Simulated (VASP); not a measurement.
# NaNiO2 (R-3m) in VASP: single point with r2SCAN

Aim: the single point of NaNiO2 with r2SCAN.

Everything below comes from runs of VASP 6.6.1. Logs are shortened: lines on timing, memory, paths and dates and some standing lists are left out, and cuts for length are marked.

## 1. The cell of the first run

It takes space group R-3m (No. 166, trigonal). Conventional cell: a = 2.945 Å, b = 2.945 Å, c = 15.519 Å, α = 90.00°, β = 90.00°, γ = 120.00°. Within 3.1 Å of Na (site symmetry -3m) lie 6 O at 2.33 Å and 6 Na at 2.95 Å and 6 Ni at 3.10 Å. Within 2.6 Å of Ni (site symmetry -3m) lie 6 O at 1.97 Å. O (site symmetry 3m) has 3 Ni at 1.97 Å and 3 Na at 2.33 Å and 3 O at 2.62 Å within 2.7 Å.

## 2. Single point, r2SCAN, collinear spin, ferromagnetic start

Contents of POSCAR:

```
NaNiO2
1.0
    1.4725919176      0.8502013400      5.1728483878
   -1.4725919176      0.8502013400      5.1728483878
    0.0000000000     -1.7004026800      5.1728483878
Na Ni O
1 1 2
Direct
    0.5000000000      0.5000000000      0.5000000000
    0.0000000000      0.0000000000      0.0000000000
    0.2689656700      0.2689656700      0.2689656700
    0.7310343300      0.7310343300      0.7310343300
```

Contents of INCAR.step1:

```
  PREC = Accurate
  ENCUT = 660
  ISMEAR = 0
  SIGMA = 0.1
  LREAL = F
  LASPH = T
  NELM = 200
  ISPIN = 2
  MAGMOM = 0 2 0 0
  LMAXMIX = 4
  NBANDS = 26
  GGA = PE
  ALGO = Normal
  EDIFF = 1E-5
  LWAVE = T
  LCHARG = F
  GGA_COMPAT = F
```

Contents of INCAR.step2:

```
  PREC = Accurate
  ENCUT = 660
  EDIFF = 1E-6
  ISMEAR = 0
  SIGMA = 0.1
  LREAL = F
  LASPH = T
  NELM = 200
  ALGO = Normal
  ISIF = 2
  LWAVE = F
  LCHARG = T
  ISPIN = 2
  MAGMOM = 0 2 0 0
  LORBIT = 11
  LMAXMIX = 4
  METAGGA = R2SCAN
  LMIXTAU = T
  LELF = T
  LVHAR = T
  NBANDS = 26
  ISTART = 1
  GGA_COMPAT = F
```

Contents of KPOINTS:

```
regular mesh
0
Gamma
  6 6 6
```

Potentials or basis: VASP PAW PBE potentials, release 64 (Na_pv, Ni, O).

On the command line:

```sh
cat potpaw_PBE.64/Na_pv/POTCAR potpaw_PBE.64/Ni/POTCAR potpaw_PBE.64/O/POTCAR > POTCAR
cp INCAR.step1 INCAR
mpirun -np 1 vasp_std > vasp.out
cp INCAR.step2 INCAR
mpirun -np 1 vasp_std > vasp.out
```

OUTCAR:

```text
PREC = Accurate
   ENCUT = 660
   EDIFF = 1E-6
   ISMEAR = 0
   LREAL = F
   LASPH = T
   NELM = 200
   ISIF = 2
   ISPIN = 2
   LORBIT = 11
   METAGGA = R2SCAN
   ISTART = 1

 ion  position               nearest neighbor table
   1  0.500  0.500  0.500-   3 2.33   4 2.33   3 2.33   3 2.33   4 2.33   4 2.33
   2  0.000  0.000  0.000-   4 1.97   3 1.97   4 1.97   4 1.97   3 1.97   3 1.97
   3  0.269  0.269  0.269-   2 1.97   2 1.97   2 1.97   1 2.33   1 2.33   1 2.33
   4  0.731  0.731  0.731-   2 1.97   2 1.97   2 1.97   1 2.33   1 2.33   1 2.33

  LATTYP: Found a trigonal (rhomboedric) cell.
 ALAT       =     5.4451565375
 COS(alpha) =     0.8537236611

  Lattice vectors:

 A1 = (   1.4725919176,   0.8502013400,   5.1728483878)
 A2 = (  -1.4725919176,   0.8502013400,   5.1728483878)
 A3 = (   0.0000000000,  -1.7004026800,   5.1728483878)

Analysis of symmetry for initial positions (statically):
=====================================================================
 Subroutine PRICEL returns:
 Original cell was already a primitive cell.

 Routine SETGRP: Setting up the symmetry group for a
 trigonal (rhombohedral) supercell.

 Subroutine GETGRP returns: Found 12 space group operations
 (whereof 12 operations were pure point group operations)
 out of a pool of 12 trial point group operations.

The static configuration has the point symmetry D_3d.

Analysis of symmetry for dynamics (positions and initial velocities):
=====================================================================
 Subroutine PRICEL returns:
 Original cell was already a primitive cell.

 Routine SETGRP: Setting up the symmetry group for a
 trigonal (rhombohedral) supercell.

 Subroutine GETGRP returns: Found 12 space group operations
 (whereof 12 operations were pure point group operations)
 out of a pool of 12 trial point group operations.

The dynamic configuration has the point symmetry D_3d.

Analysis of structural, dynamic, and magnetic symmetry:
=====================================================================
 Subroutine PRICEL returns:
 Original cell was already a primitive cell.

 Routine SETGRP: Setting up the symmetry group for a
 trigonal (rhombohedral) supercell.

 Subroutine GETGRP returns: Found 12 space group operations
 (whereof 12 operations were pure point group operations)
 out of a pool of 12 trial point group operations.

The overall configuration has the point symmetry D_3d.

 Subroutine INISYM returns: Found 12 space group operations
 (whereof 12 operations are pure point group operations),
 and found     1 'primitive' translations

----------------------------------------------------------------------------------------

                                     Primitive cell

  volume of cell :      38.8584

  direct lattice vectors                    reciprocal lattice vectors
     1.472591918  0.850201340  5.172848388     0.339537379  0.196031997  0.064439030
    -1.472591918  0.850201340  5.172848388    -0.339537379  0.196031997  0.064439030
     0.000000000 -1.700402680  5.172848388     0.000000000 -0.392063994  0.064439030

  length of vectors
     5.445156537  5.445156537  5.445156537     0.397324256  0.397324256  0.397324256

  position of ions in fractional coordinates (direct lattice)
     0.500000000  0.500000000  0.500000000
     0.000000000  0.000000000  0.000000000
     0.268965670  0.268965670  0.268965670
     0.731034330  0.731034330  0.731034330

  ion indices of the primitive-cell ions
   primitive index   ion index
                 1           1
                 2           2
                 3           3
                 4           4

----------------------------------------------------------------------------------------

 KPOINTS: regular mesh

Automatic generation of k-mesh.
 Grid dimensions read from file:
 generate k-points for:    6    6    6

 Generating k-lattice:

  Cartesian coordinates                     Fractional coordinates (reciprocal lattice)
     0.056589563  0.032672000  0.010739838     0.166666667 -0.000000000  0.000000000
    -0.056589563  0.032672000  0.010739838    -0.000000000  0.166666667  0.000000000
     0.000000000 -0.065343999  0.010739838     0.000000000  0.000000000  0.166666667

  Length of vectors
     0.066220709  0.066220709  0.066220709

  Shift w.r.t. Gamma in fractional coordinates (k-lattice)
     0.000000000  0.000000000  0.000000000

 Subroutine IBZKPT returns following result:
 ===========================================

 Found     32 irreducible k-points:

 Following reciprocal coordinates:
            Coordinates               Weight
  0.000000  0.000000  0.000000      1.000000
  0.166667 -0.000000  0.000000      6.000000
  0.333333 -0.000000  0.000000      6.000000
  0.500000 -0.000000  0.000000      3.000000
  0.166667  0.166667  0.000000      6.000000
  0.333333  0.166667  0.000000     12.000000
[... 16 lines left out ...]
  0.500000  0.500000  0.166667      6.000000
 -0.333333  0.500000  0.166667     12.000000
 [... further k-points ...]
   k-points           NKPTS =     32   k-points in BZ     NKDIM =     32   number of bands    NBANDS=     26
   number of dos      NEDOS =    301   number of ions     NIONS =      4
   total plane-waves  NPLWV = 110592
   dimension x,y,z NGX =    48 NGY =   48 NGZ =   48
   dimension x,y,z NGXF=    96 NGYF=   96 NGZF=   96
   ions per type =               1   1   2
   NGX,Y,Z   is equivalent  to a cutoff of  14.65, 14.65, 14.65 a.u.
   NGXF,Y,Z  is equivalent  to a cutoff of  29.31, 29.31, 29.31 a.u.
 SYSTEM =  unknown system
   PREC   = accura    normal or accurate (medium, high low for compatibility)
   ISTART =      1    job   : 0-new  1-cont  2-samecut
   ICHARG =      0    charge: 1-file 2-atom 10-const
   ISPIN  =      2    spin polarized calculation?
   LNONCOLLINEAR =      F non collinear calculations
   LSORBIT =      F    spin-orbit coupling
   LASPH  =      T    aspherical Exc in radial PAW
   ENCUT  =  660.0 eV  48.51 Ry    6.96 a.u.  11.41 11.41 11.41*2*pi/ulx,y,z
   NELM   =    200;   NELMIN=  2; NELMDL=  0     # of ELM steps
   EDIFF  = 0.1E-05   stopping-criterion for ELM
   LREAL  =      F    real-space projection
   EDIFFG = 0.1E-04   stopping-criterion for IOM
   NSW    =      0    number of steps for IOM
   IBRION =     -1    ionic relax: 0-MD 1-quasi-New 2-CG
   NFREE  =      0    steps in history (QN), initial steepest desc. (CG)
   ISIF   =      2    stress and relaxation
   ISYM   =      2    0-nonsym 1-usesym 2-fastsym
   POTIM  = 0.5000    time-step for ionic-motion
   TEBEG  =    0.0;   TEEND  =   0.0 temperature during run
   PSTRESS=    0.0 pullay stress
   NELECT =      29.0000    total number of electrons
   NUPDOWN=      -1.0000    fix difference up-down
   EMIN   =  10.00;   EMAX   =-10.00  energy-range for DOS
   EFERMI =   0.00;   METHOD = LEGACY
   ISMEAR =     0;   SIGMA  =   0.10  broadening in eV -4-tet -1-fermi 0-gaus
   EFERMI_NEDOS =   21; number of points for ismear=-14 and -15
   IALGO  =     38    algorithm
   IMIX   =      4    mixing-type and parameters
     AMIX     =   0.40;   BMIX     =  1.00
     AMIX_MAG =   1.60;   BMIX_MAG =  1.00
  volume/ion in A,a.u.               =       9.71        65.56
  Fermi-wavevector in a.u.,A,eV,Ry     =   1.484952  2.806152 30.001970  2.205083
  Thomas-Fermi vector in A             =   2.598425
   LORBIT       =     11    0 simple, 1 ext, 2 COOP (PROOUT), +10 PAW based schemes
   METAGGA = R2SCAN    functional components
   LHFCALC =     F    Hartree Fock is set to
   AEXX    =    0.0000 exact exchange contribution
   IVDW    =     0    specifies the selected vdW correction
   LEPSILON=     F    determine dielectric tensor
   LRPA    =     F    only Hartree local field effects (RPA)
 spin polarized calculation
 Gauss-broadening in eV      SIGMA  =   0.10
  energy-cutoff  :      660.00
  volume of cell :       38.86
 maximum number of plane-waves:      1522
 NGX is ok and might be reduce to    48
   NGX = 23   NGY = 23   NGZ = 23

 number of electron      29.0000004 magnetization       1.0000000

 Free energy of the ion-electron system (eV)
  ---------------------------------------------------
  ext. energy  EPLUGINS =         0.00000000
  ---------------------------------------------------
  free energy    TOTEN  =       -33.03070961 eV

  energy without entropy =      -33.02097280  energy(sigma->0) =      -33.02584120

 E-fermi :   4.6548     XC(G=0): -12.1417

 val. band max:        4.6235553858   @ k =   0.1667   0.1667   0.0000
 cond. band min:       4.6573091306   @ k =   0.5000   0.5000   0.0000
 fundamental gap:      0.0337537449
 Fermi energy:         4.6547870512

 spin component 1

 k-point     1 :       0.0000    0.0000    0.0000
  band No.  band energies     occupation
      1     -18.8617      1.00000
      2     -18.6721      1.00000
      3     -18.6721      1.00000
      4     -15.6980      1.00000
      5     -13.9546      1.00000
      6      -1.8096      1.00000
[... 18 lines left out ...]
     25      24.4151      0.00000
     26      27.8934      0.00000

 k-point     2 :       0.1667   -0.0000    0.0000
  band No.  band energies     occupation
      1     -18.8275      1.00000
      2     -18.7563      1.00000
      3     -18.6864      1.00000
      4     -15.4051      1.00000
      5     -13.9745      1.00000
      6      -1.4381      1.00000
[... 18 lines left out ...]
     25      24.6269      0.00000
[... 608 lines left out ...]
     25      24.4433      0.00000
     26      25.7434      0.00000

 k-point    24 :      -0.3333    0.5000    0.1667
  band No.  band energies     occupation
      1     -18.9415      1.00000
      2     -18.7737      1.00000
      3     -18.7218      1.00000
      4     -14.3805      1.00000
      5     -14.0897      1.00000
      6      -1.7310      1.00000
[... 18 lines left out ...]
     25      24.3888      0.00000
     26      25.3513      0.00000

 [... further k-points ...]

 spin component 2

 k-point     1 :       0.0000    0.0000    0.0000
  band No.  band energies     occupation
      1     -18.8560      1.00000
      2     -18.6673      1.00000
      3     -18.6673      1.00000
      4     -15.6583      1.00000
      5     -13.9164      1.00000
      6      -1.6120      1.00000
[... 18 lines left out ...]
     25      24.5818      0.00000
     26      27.9790      0.00000

 k-point     2 :       0.1667   -0.0000    0.0000
  band No.  band energies     occupation
      1     -18.8219      1.00000
      2     -18.7511      1.00000
      3     -18.6817      1.00000
      4     -15.3641      1.00000
      5     -13.9273      1.00000
      6      -1.2228      1.00000
[... 18 lines left out ...]
     25      24.7105      0.00000
[... 608 lines left out ...]
     25      24.5290      0.00000
     26      25.8576      0.00000

 k-point    24 :      -0.3333    0.5000    0.1667
  band No.  band energies     occupation
      1     -18.9356      1.00000
      2     -18.7686      1.00000
      3     -18.7169      1.00000
      4     -14.3274      1.00000
      5     -14.0218      1.00000
      6      -1.6629      1.00000
[... 18 lines left out ...]
     25      24.4984      0.00000
     26      25.4635      0.00000

 [... further k-points ...]
[... 5 lines left out ...]
  --------------------------------------------------------------------------------------
  -------------------------------------------------------------------------------------
  Total       -0.0770769     -0.0770769     -0.0868561      0.0000000      0.0000000      0.0000000
  in kB       -3.1779707     -3.1779707     -3.5811760      0.0000000      0.0000000      0.0000000
  external PRESSURE =      -3.3123725 kB  Pullay stress =       0.0000000 kB

 VOLUME and BASIS-vectors are now :
 -----------------------------------------------------------------------------
  energy-cutoff  :      660.00
  volume of cell :       38.86
      direct lattice vectors                 reciprocal lattice vectors
     1.472591918  0.850201340  5.172848388     0.339537379  0.196031997  0.064439030
    -1.472591918  0.850201340  5.172848388    -0.339537379  0.196031997  0.064439030
     0.000000000 -1.700402680  5.172848388     0.000000000 -0.392063994  0.064439030

 POSITION                                       TOTAL-FORCE (eV/Angst)
 -----------------------------------------------------------------------------------
      0.00000      0.00000      7.75927         0.000000      0.000000      0.000000
      0.00000      0.00000      0.00000        -0.000000      0.000000      0.000000
      0.00000      0.00000      4.17396         0.000000      0.000000     -0.009807
      0.00000      0.00000     11.34459         0.000000      0.000000      0.009807
 -----------------------------------------------------------------------------------
    total drift:                                0.000000     -0.000000      0.000000

  FREE ENERGIE OF THE ION-ELECTRON SYSTEM (eV)
  ---------------------------------------------------
  free  energy   TOTEN  =       -33.0307096053 eV

  energy  without entropy=      -33.0209728034  energy(sigma->0) =      -33.02584120

 total charge

# of ion       s       p       d       tot
------------------------------------------
    1        0.065   6.010   0.000   6.075
    2        0.424   0.609   8.148   9.180
    3        1.566   3.445   0.000   5.012
    4        1.566   3.445   0.000   5.012
--------------------------------------------------
tot          3.622  13.509   8.148  25.278

 magnetization (x)

# of ion       s       p       d       tot
------------------------------------------
    1        0.004   0.003   0.000   0.007
    2        0.004   0.005   0.933   0.942
    3        0.012   0.002   0.000   0.014
    4        0.012   0.002   0.000   0.014
--------------------------------------------------
tot          0.031   0.011   0.933   0.975
```

It took 7.4 min on 1 thread of Intel Xeon 6975P-C (Granite Rapids), shared host; peak memory 0.49 GiB.

Results:

```
Free energy                                           : -33.0307 eV
Pressure                                              : -0.3 GPa
Largest force                                         : 0.010 eV/Å
Band gap on the k mesh                                : zero (filled and empty bands overlap)
Net moment                                            : 1.00 μB per cell
Site moments                                          : Na +0.01; Ni +0.94; O +0.01 μB
Valence electrons inside the program's atomic spheres : Na 6.08; Ni 9.18; O 5.01
```

Forces on the atoms (eV/Å):
```
Na   0.000  0.000  0.000
Ni   0.000  0.000  0.000
O    0.000  0.000 -0.010
O    0.000  0.000  0.010
```

Caveat: the k points lie up to 0.42 Å⁻¹ apart, too coarse for converged energies and pressures of a metal; the PAW data sets were made with another functional, which shifts forces and pressure a little; a cell with one magnetic atom can't hold antiferromagnetic order, which such compounds often take; semilocal functionals often make such compounds metallic where correlation or magnetic order opens a gap, which also shifts bond lengths. With open d or f shells a metallic result of r2SCAN can be an artefact of self-interaction; +U or a hybrid may open a gap.

The gap in the log of VASP goes by the Fermi energy; the results here count the filled bands.